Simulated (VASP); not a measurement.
# Li8Nb7SiO23 (a cell with a defect) in VASP: notebook, part 2 of 3

VASP 6.6.1. The steps go on from the part before.

### Step 3. Single point, PBE

INCAR

```
PREC     = Accurate       # precision mode
ENCUT    = 650            # plane-wave cutoff, eV
EDIFF    = 1E-6           # SCF threshold, eV
ISMEAR   = -1             # smearing method
SIGMA    = 0.01           # smearing width, eV
LREAL    = Auto         
LASPH    = True           # aspherical terms in the spheres
NELM     = 120            # most SCF steps
ALGO     = Normal         # electronic algorithm
ISIF     = 2              # what is computed and relaxed
LWAVE    = False          # write WAVECAR
LCHARG   = False          # write CHGCAR
GGA      = PE             # functional
NELECT   = 256.0        
NBANDS   = 154            # bands
GGA_COMPAT= False
```

KPOINTS

```
Automatic mesh
0
Gamma
  1 1 1
```

POSCAR

```
Li8Nb7SiO23
1.0
    2.5949501352      1.4981951591      4.6722232478
   -5.1899002704      2.9963903182      9.3444464955
    0.0000000000     -5.9927806363      9.3444464955
Li Nb O Si
8 7 23 1
Direct
    0.7352112010      0.3521745943      0.3654171914
    0.1845196070      0.1090395153      0.1264624887
    0.8018218068      0.3654565391      0.8616631205
    0.1845733122      0.1147473070      0.6176852525
    0.6988905895      0.8505414936      0.3737635273
    0.2199114477      0.6061790615      0.1113050901
    0.7456033255      0.8251537854      0.8636601760
    0.2120838546      0.6200500464      0.6079217337
    1.0216888070      0.4989081936      0.4987162870
    0.5070949932      0.2436526859      0.2540879513
    1.0326865412      0.4833505343      0.9914152771
    0.9792740820      1.0029456756      0.5125782086
    0.4996915671      0.7478442215      0.2457265755
    0.9469708745      1.0063181300      1.0048243350
    0.4950466899      0.7499489141      0.7529639689
    0.2693011543      0.3258213560      0.4350774845
    0.6679342919      0.4367395878      0.1285720923
    0.8763491646      0.1461261332      0.3283943606
    0.3873043669      0.0703904912      0.3919241387
    0.8153095454      0.1822943027      0.0677339199
    0.1662376856      0.3778683417      0.1837896541
    0.2846748181      0.3148508606      0.9139859097
    0.6469189738      0.4448200390      0.6373062373
    0.8459500761      0.1477203108      0.8237492076
    0.7556141175      0.1932353499      0.5987638987
    0.1921287423      0.3827237833      0.6832357578
    0.2545019448      0.8319466821      0.4435353871
    0.6035387104      0.9525509042      0.1392779953
    0.8802411277      0.6435982191      0.3263786480
    0.3944013394      0.5681975521      0.3845301020
    0.7868059637      0.6872756466      0.0734585255
    0.1545031833      0.8893083307      0.1797536740
    0.2757009972      0.8356379822      0.9387888862
    0.6274341134      0.9455819423      0.6442412534
    0.8935206147      0.6375974252      0.8221661393
    0.3978877183      0.5659236808      0.8906929672
    0.7789225482      0.6911079998      0.5764862284
    0.1353481682      0.8822141189      0.7004933957
    0.5296324900      0.2964349311      0.7193829386
```

Potentials or basis: VASP PAW PBE potentials, release 64 (Li_sv, Nb_sv, O, Si).

Started as:

```console
$ cat potpaw_PBE.64/Li_sv/POTCAR potpaw_PBE.64/Nb_sv/POTCAR potpaw_PBE.64/O/POTCAR potpaw_PBE.64/Si/POTCAR > POTCAR
$ mpirun -np 1 vasp_gam > vasp.out
```

OUTCAR:

```text
PREC = Accurate
   ENCUT = 650
   EDIFF = 1E-6
   ISMEAR = -1
   LREAL = Auto
   LASPH = True
   NELM = 120
   ISIF = 2
   GGA = PE
   NELECT = 256.0

 ion  position               nearest neighbor table
   1  0.735  0.352  0.365-  30 2.09  21 2.14  18 2.17  25 2.19
   2  0.185  0.109  0.126-  28 2.00  18 2.01  20 2.08  22 2.23  32 2.25
   3  0.802  0.365  0.862-  26 1.97  20 2.04  36 2.11
   4  0.185  0.115  0.618-  24 2.06  25 2.12  16 2.15  34 2.16  39 2.87
   5  0.699  0.851  0.374-  37 2.04  19 2.10  29 2.17  27 2.23
   6  0.220  0.606  0.111-  29 2.14  17 2.15  33 2.23  31 2.25  36 2.28
   7  0.746  0.825  0.864-  35 1.99  31 2.00  38 2.05  33 2.20
   8  0.212  0.620  0.608-  35 2.05  27 2.06  23 2.15  37 2.24  39 2.80
   9  0.022  0.499  0.499-  16 1.88  29 1.92  23 1.95  30 2.05  26 2.14  37 2.15
  10  0.507  0.244  0.254-  19 1.86  21 1.89  20 1.99  16 2.08  18 2.11  17 2.17
  11  0.033  0.483  0.991-  17 1.87  35 1.89  22 1.92  21 2.11  36 2.14  31 2.29
  12  0.979  0.003  0.513-  34 1.87  27 1.89  18 1.92  38 2.12  19 2.20  25 2.21
  13  0.500  0.748  0.246-  31 1.86  30 1.88  32 1.89  28 2.14  29 2.19  27 2.25
  14  0.947  0.006  0.005-  28 1.81  24 1.88  33 1.90  20 2.05  32 2.19
  15  0.495  0.750  0.753-  38 1.88  37 1.89  36 1.90  34 2.14  33 2.17  35 2.18
  16  0.269  0.326  0.435-   9 1.88  10 2.08   4 2.15
  17  0.668  0.437  0.129-  11 1.87   6 2.15  10 2.17
[... 6 lines left out ...]
  24  0.846  0.148  0.824-  14 1.88  39 2.01   4 2.06
  25  0.756  0.193  0.599-  39 1.70   4 2.12   1 2.19  12 2.21
  26  0.192  0.383  0.683-  39 1.73   3 1.97   9 2.14
  27  0.255  0.832  0.444-  12 1.89   8 2.06   5 2.23  13 2.25
  28  0.604  0.953  0.139-  14 1.81   2 2.00  13 2.14
  29  0.880  0.644  0.326-   9 1.92   6 2.14   5 2.17  13 2.19
  30  0.394  0.568  0.385-  13 1.88   9 2.05   1 2.09
  31  0.787  0.687  0.073-  13 1.86   7 2.00   6 2.25  11 2.29
  32  0.155  0.889  0.180-  13 1.89  14 2.19   2 2.25
  33  0.276  0.836  0.939-  14 1.90  15 2.17   7 2.20   6 2.23
  34  0.627  0.946  0.644-  12 1.87  15 2.14   4 2.16
  35  0.894  0.638  0.822-  11 1.89   7 1.99   8 2.05  15 2.18
  36  0.398  0.566  0.891-  15 1.90   3 2.11  11 2.14   6 2.28
  37  0.779  0.691  0.576-  15 1.89   5 2.04   9 2.15   8 2.24
  38  0.135  0.882  0.700-  15 1.88   7 2.05  12 2.12
  39  0.530  0.296  0.719-  23 1.68  25 1.70  26 1.73  22 1.85  24 2.01   8 2.80   4 2.87

  LATTYP: Found a base centered monoclinic cell.
 ALAT       =    15.1977748150
 B/A-ratio  =     0.6829815988
 C/A-ratio  =     0.3652177897
 COS(beta)  =    -0.0918250334

  Lattice vectors:

 A1 = (   7.7848504056,  -1.4981951591,  -4.6722232477)
 A2 = (   2.5949501352,   7.4909757954,  -4.6722232477)
 A3 = (   2.5949501352,   1.4981951591,   4.6722232478)

Analysis of symmetry for initial positions (statically):
=====================================================================
 Subroutine PRICEL returns:
 Original cell was already a primitive cell.

 Routine SETGRP: Setting up the symmetry group for a
 base centered monoclinic supercell.

 Subroutine GETGRP returns: Found  1 space group operations
 (whereof  1 operations were pure point group operations)
 out of a pool of  4 trial point group operations.

The static configuration has the point symmetry C_1 .

Analysis of symmetry for dynamics (positions and initial velocities):
=====================================================================
 Subroutine PRICEL returns:
 Original cell was already a primitive cell.

[... 135 lines left out ...]

 Following reciprocal coordinates:
            Coordinates               Weight
  0.000000  0.000000  0.000000      1.000000
   k-points           NKPTS =      1   k-points in BZ     NKDIM =      1   number of bands    NBANDS=    154
   number of dos      NEDOS =    301   number of ions     NIONS =     39
   total plane-waves  NPLWV = 442368
   dimension x,y,z NGX =    48 NGY =   96 NGZ =   96
   dimension x,y,z NGXF=    96 NGYF=  192 NGZF=  192
   ions per type =               8   7  23   1
   NGX,Y,Z   is equivalent  to a cutoff of  14.38, 14.38, 14.38 a.u.
   NGXF,Y,Z  is equivalent  to a cutoff of  28.75, 28.75, 28.75 a.u.
 SYSTEM =  unknown system
   PREC   = accura    normal or accurate (medium, high low for compatibility)
   ISTART =      0    job   : 0-new  1-cont  2-samecut
   ICHARG =      2    charge: 1-file 2-atom 10-const
   ISPIN  =      1    spin polarized calculation?
   LNONCOLLINEAR =      F non collinear calculations
   LSORBIT =      F    spin-orbit coupling
   LASPH  =      T    aspherical Exc in radial PAW
   ENCUT  =  650.0 eV  47.77 Ry    6.91 a.u.  11.54 23.08 23.08*2*pi/ulx,y,z
   NELM   =    120;   NELMIN=  2; NELMDL= -5     # of ELM steps
   EDIFF  = 0.1E-05   stopping-criterion for ELM
   LREAL  =      T    real-space projection
   EDIFFG = 0.1E-04   stopping-criterion for IOM
   NSW    =      0    number of steps for IOM
   IBRION =     -1    ionic relax: 0-MD 1-quasi-New 2-CG
   NFREE  =      0    steps in history (QN), initial steepest desc. (CG)
   ISIF   =      2    stress and relaxation
   ISYM   =      2    0-nonsym 1-usesym 2-fastsym
   POTIM  = 0.5000    time-step for ionic-motion
   TEBEG  =    0.0;   TEEND  =   0.0 temperature during run
   PSTRESS=    0.0 pullay stress
   NELECT =     256.0000    total number of electrons
   NUPDOWN=      -1.0000    fix difference up-down
   EMIN   =  10.00;   EMAX   =-10.00  energy-range for DOS
   EFERMI =   0.00;   METHOD = LEGACY
   ISMEAR =    -1;   SIGMA  =   0.01  broadening in eV -4-tet -1-fermi 0-gaus
   EFERMI_NEDOS =   21; number of points for ismear=-14 and -15
   IALGO  =     38    algorithm
   IMIX   =      4    mixing-type and parameters
     AMIX     =   0.40;   BMIX     =  1.00
     AMIX_MAG =   1.60;   BMIX_MAG =  1.00
  volume/ion in A,a.u.               =      11.18        75.43
  Fermi-wavevector in a.u.,A,eV,Ry     =   1.370916  2.590655 25.570922  1.879410
  Thomas-Fermi vector in A             =   2.496659
   LORBIT       =      0    0 simple, 1 ext, 2 COOP (PROOUT), +10 PAW based schemes
   GGA     = PE    functional components
   LHFCALC =     F    Hartree Fock is set to
   AEXX    =    0.0000 exact exchange contribution
   IVDW    =     0    specifies the selected vdW correction
   LEPSILON=     F    determine dielectric tensor
   LRPA    =     F    only Hartree local field effects (RPA)
 non-spin polarized calculation
  energy-cutoff  :      650.00
  volume of cell :      435.95
 maximum number of plane-waves:      8216
 NGX is ok and might be reduce to    48
   NGX = 23   NGY = 47   NGZ = 47

 number of electron     255.9999996 magnetization

 Free energy of the ion-electron system (eV)
  ---------------------------------------------------
  ext. energy  EPLUGINS =         0.00000000
  ---------------------------------------------------
  free energy    TOTEN  =      -308.95298188 eV

  energy without entropy =     -308.95298188  energy(sigma->0) =     -308.95298188

 E-fermi :   3.9247     XC(G=0): -10.3457

 val. band max:        3.5485523767   @ k =   0.0000   0.0000   0.0000
 cond. band min:       6.4164781630   @ k =   0.0000   0.0000   0.0000
 fundamental gap:      2.8679257862
 Fermi energy:         3.9247065267

 k-point     1 :       0.0000    0.0000    0.0000
  band No.  band energies     occupation
      1     -51.4484      2.00000
      2     -51.4142      2.00000
      3     -51.3565      2.00000
      4     -51.3256      2.00000
      5     -51.2906      2.00000
      6     -51.2631      2.00000
[... 132 lines left out ...]
    139       7.4575      0.00000
    140       7.4923      0.00000
 [bands above 140 left out]

------------------------ aborting loop because EDIFF is reached ----------------------------------------

  FORCE on cell =-STRESS in cart. coord.  units (eV):
  Direction    XX          YY          ZZ          XY          YZ          ZX
  --------------------------------------------------------------------------------------
  -------------------------------------------------------------------------------------
  Total      -20.5737885    -10.8380078    -12.5664113     -1.5419770     10.4608103      3.3239098
  in kB      -75.6123298    -39.8316052    -46.1837951     -5.6670395     38.4453372     12.2159592
  external PRESSURE =     -53.8759100 kB  Pullay stress =       0.0000000 kB

 VOLUME and BASIS-vectors are now :
 -----------------------------------------------------------------------------
  energy-cutoff  :      650.00
  volume of cell :      435.95
      direct lattice vectors                 reciprocal lattice vectors
     2.594950135  1.498195159  4.672223248     0.192681930  0.111244964  0.071343623
    -5.189900270  2.996390318  9.344446495    -0.096340965  0.055622482  0.035671811
     0.000000000 -5.992780636  9.344446495    -0.000000000 -0.111244964  0.035671811

 POSITION                                       TOTAL-FORCE (eV/Angst)
 -----------------------------------------------------------------------------------
      0.08009     -0.03312     10.14057         0.004564      0.014305      0.005337
     -0.08709     -0.15469      3.06275         0.017389      0.004242      0.006239
      0.18400     -2.86742     15.21304         0.008917     -0.021884      0.013496
     -0.11657     -3.08130      7.70654         0.000077     -0.001799      0.007034
     -2.60064      1.35575     14.70583         0.007261     -0.008099      0.001245
     -2.57535      1.47879      7.73197         0.011507     -0.002457      0.012608
[... 31 lines left out ...]
     -4.22738     -1.35167     15.42190         0.259565     -0.128505      0.289375
     -0.16410     -2.62938     11.96682         0.049729     -0.088977     -0.099172
 -----------------------------------------------------------------------------------
    total drift:                                0.000737      0.001230      0.005628

  FREE ENERGIE OF THE ION-ELECTRON SYSTEM (eV)
  ---------------------------------------------------
  free  energy   TOTEN  =      -308.9529818849 eV

  energy  without entropy=     -308.9529818849  energy(sigma->0) =     -308.95298188
```

Run time: 10 min. Hardware: 1 thread of Intel Xeon 8259CL, shared host; peak memory 0.87 GiB.

Results:

* Free energy: -308.9530 eV
* Largest force: 0.893 eV/Å

Forces in eV/Å, atoms in the order of the input:
```
Li   0.005  0.014  0.005
Li   0.017  0.004  0.006
Li   0.009 -0.022  0.013
Li   0.000 -0.002  0.007
Li   0.007 -0.008  0.001
Li   0.012 -0.002  0.013
Li   0.019  0.037  0.000
Li   0.000 -0.003  0.022
Nb  -0.289 -0.480 -0.530
Nb  -0.067 -0.541 -0.707
Nb  -0.462 -0.122 -0.625
Nb  -0.295 -0.237 -0.654
Nb   0.002 -0.409 -0.542
Nb  -0.089 -0.263 -0.256
Nb  -0.208 -0.324 -0.612
O   -0.041 -0.023  0.064
O    0.040  0.364  0.312
O   -0.002  0.304  0.376
O    0.121  0.248  0.168
O    0.011 -0.053  0.033
O    0.301 -0.059  0.327
O   -0.036 -0.054  0.047
O   -0.132  0.545  0.152
O    0.075  0.022  0.076
O   -0.024  0.014  0.067
O    0.145  0.041  0.057
O   -0.015  0.011  0.068
O   -0.219  0.385  0.089
O    0.051  0.212  0.345
O    0.178  0.087  0.147
O   -0.019  0.004  0.057
O    0.290  0.046  0.366
O   -0.040  0.033  0.016
O   -0.019  0.324  0.292
O    0.123  0.160  0.266
O    0.221 -0.016  0.304
O    0.018 -0.019  0.037
O    0.260 -0.129  0.289
Si   0.050 -0.089 -0.099
```

Caveat: the k points lie up to 1.14 Å⁻¹ apart; the cell carries a net charge on a neutralising background, which shifts energy and pressure; the cell is charged against a uniform background, so pressure and absolute levels hang on convention.

### Step 4. Single point, PBE

INCAR: that of step 3 with these lines changed.

```diff
@@ -3,3 +3,3 @@
 EDIFF    = 1E-6           # SCF threshold, eV
-ISMEAR   = -1             # smearing method
+ISMEAR   = 0              # smearing method
 SIGMA    = 0.01           # smearing width, eV
@@ -13,3 +13,3 @@
 GGA      = PE             # functional
-NELECT   = 256.0        
+NELECT   = 258.0        
 NBANDS   = 154            # bands
```

KPOINTS

```
Automatic mesh
0
Gamma
  1 1 1
  0.25 0.25 0.25
```

POSCAR

```
Li8Nb7SiO23
1.0
    2.5949501400      1.4981951600      4.6722232500
   -5.1899002700      2.9963903200      9.3444465000
    0.0000000000     -5.9927806400      9.3444465000
Li Nb O Si
8 7 23 1
Direct
    0.7111430576      0.3645841769      0.3559858563
    0.2157878467      0.1240293631      0.1024223105
    0.7154155184      0.3360585796      0.8587895116
    0.2104978240      0.1097081108      0.6164392182
    0.7062603648      0.8516211187      0.3715636382
    0.2134609783      0.6097638935      0.1160923211
    0.7505861034      0.8406664832      0.8514449943
    0.2051756993      0.5999911152      0.6148933993
    0.9886912836      0.4890216980      0.5107703472
    0.5025253636      0.2514899978      0.2471492482
    0.9985111809      0.5001986036      1.0029710290
    0.9899951271      1.0101372612      0.5000980242
    0.4963979978      0.7498139062      0.2535401855
    0.9905783908      0.9959777450      1.0078017963
    0.4983946738      0.7500045774      0.7536742705
    0.2742785547      0.3199274556      0.4435823489
    0.6340263020      0.4464195828      0.1434608502
    0.8865929817      0.1408854585      0.3187564338
    0.3946518281      0.0709181962      0.3862971190
    0.7926112993      0.1936798808      0.0694123839
    0.1377625409      0.3923121795      0.1997301898
    0.2781471594      0.3221548348      0.9657209005
    0.6353787583      0.4231867150      0.6431273751
    0.9825142420      0.1351060086      0.8161073857
    0.7706139322      0.2045405250      0.5582115014
    0.1582026491      0.3975201709      0.6757617100
    0.2722486412      0.8290024652      0.4399027057
    0.6230015400      0.9562229574      0.1272808891
    0.8715539810      0.6421898241      0.3279070667
    0.3752464457      0.5773405676      0.3809788396
    0.7809332067      0.6989194731      0.0715443549
    0.1455450086      0.8969681293      0.1874203273
    0.2958208163      0.8180199980      0.9482716085
    0.6454315614      0.9442831595      0.6419910486
    0.8951620215      0.6395495710      0.8175175460
    0.3832127342      0.5749447227      0.8924724729
    0.7644543893      0.6911057316      0.5763068097
    0.1409895094      0.8941874105      0.6956253720
    0.4972893760      0.2625747935      0.7151005863
```

Started as:

```console
$ cat potpaw_PBE.64/Li_sv/POTCAR potpaw_PBE.64/Nb_sv/POTCAR potpaw_PBE.64/O/POTCAR potpaw_PBE.64/Si/POTCAR > POTCAR
$ mpirun -np 1 vasp_std > vasp.out
```

It took 9.9 min on 1 thread of Intel Xeon 8259CL, shared host; peak memory 0.9 GiB.

It converged, with:

* Free energy: -298.1861 eV
* Largest force: 0.064 eV/Å

Forces in eV/Å, atoms in the order of the input:
```
Li  -0.002  0.002 -0.003
Li   0.003 -0.011 -0.005
Li  -0.003  0.000 -0.005
Li  -0.001  0.004 -0.005
Li  -0.001  0.002 -0.002
Li   0.000 -0.002  0.000
Li   0.004 -0.002 -0.005
Li   0.001  0.003 -0.003
Nb   0.016 -0.027  0.037
Nb   0.018 -0.004  0.034
Nb  -0.046  0.003  0.045
Nb   0.005  0.002  0.020
Nb   0.008 -0.001  0.025
Nb   0.021 -0.045  0.041
Nb   0.002  0.025  0.023
O   -0.011  0.009 -0.010
O    0.010  0.004 -0.010
O   -0.007 -0.009 -0.005
O   -0.013  0.005 -0.006
O   -0.003 -0.011 -0.013
O   -0.002  0.013 -0.014
O    0.038  0.003 -0.019
O    0.005  0.020  0.013
O   -0.013  0.029 -0.011
O    0.040  0.022 -0.030
O   -0.038  0.023 -0.036
O   -0.011  0.007  0.001
O    0.010 -0.004 -0.004
O   -0.018  0.004 -0.014
O   -0.010 -0.001 -0.011
O    0.004 -0.003 -0.009
O    0.003  0.014 -0.013
O   -0.011  0.006 -0.004
O    0.008 -0.002 -0.007
O   -0.003 -0.016 -0.003
O   -0.010 -0.012 -0.016
O   -0.002 -0.014 -0.005
O    0.005  0.004 -0.010
Si   0.004 -0.041  0.037
```

Levels at points of the mesh, in eV from the Fermi level:
| k point | band 126 | band 127 | band 128 | band 129 | band 130 | band 131 | band 132 | band 133 |
| --- | --- | --- | --- | --- | --- | --- | --- | --- |
| (0.25, 0.25, 0.25) | -2.60 | -2.57 | -2.51 | -0.08 | 1.11 | 1.26 | 1.32 | 1.39 |

Caveat: the k points lie up to 1.14 Å⁻¹ apart; the cell carries a net charge on a neutralising background, which shifts energy and pressure; the cell is charged against a uniform background, so pressure and absolute levels hang on convention.

(Part 2 of 3 ends here.)
